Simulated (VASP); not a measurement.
V5Ru4, 9 atoms in the cell. The cell holds a slab with vacuum, 9 atoms: a = 2.960 Å, b = 2.960 Å, c = 27.360 Å, α = 90.00°, β = 90.00°, γ = 90.00°.  The cell isn't the ideal one: the (0 0 1) slab of VRu, cut from the database cell, not relaxed.

```yaml
Program: VASP 6.6.1
Task: work function
Functional: PBE
Potentials_or_basis: VASP PAW PBE potentials, release 64 (V_sv, Ru_pv)
Cutoff: 520 eV
k_mesh: 9 × 9 × 1
Occupations: gaussian, width 0.05 eV
Spin: collinear spin, ferromagnetic start
Starting_moments: "[2.0, 2.0, 2.0, 2.0, 2.0, 1.0, 1.0, 1.0, 1.0] μB"
Dipole_correction: yes
Further_INCAR_settings: ALGO = Fast; EDIFF = 1e-07
```

Potentials or basis: VASP PAW PBE potentials, release 64 (V_sv, Ru_pv).

Launch:

```sh
$ cat potpaw_PBE.64/V_sv/POTCAR potpaw_PBE.64/Ru_pv/POTCAR > POTCAR
$ mpirun -np 1 vasp_std > vasp.out
```

Hardware: 1 thread of Intel(R) Xeon(R) Platinum 8488C (Sapphire Rapids) (shared host).

Question: Estimate the wall time of this run.

Answer: Run time: 20 min on 1 thread of Intel(R) Xeon(R) Platinum 8488C (Sapphire Rapids), on a shared host, peak memory 0.69 GiB. Counts: scf iterations 47, k points 15.
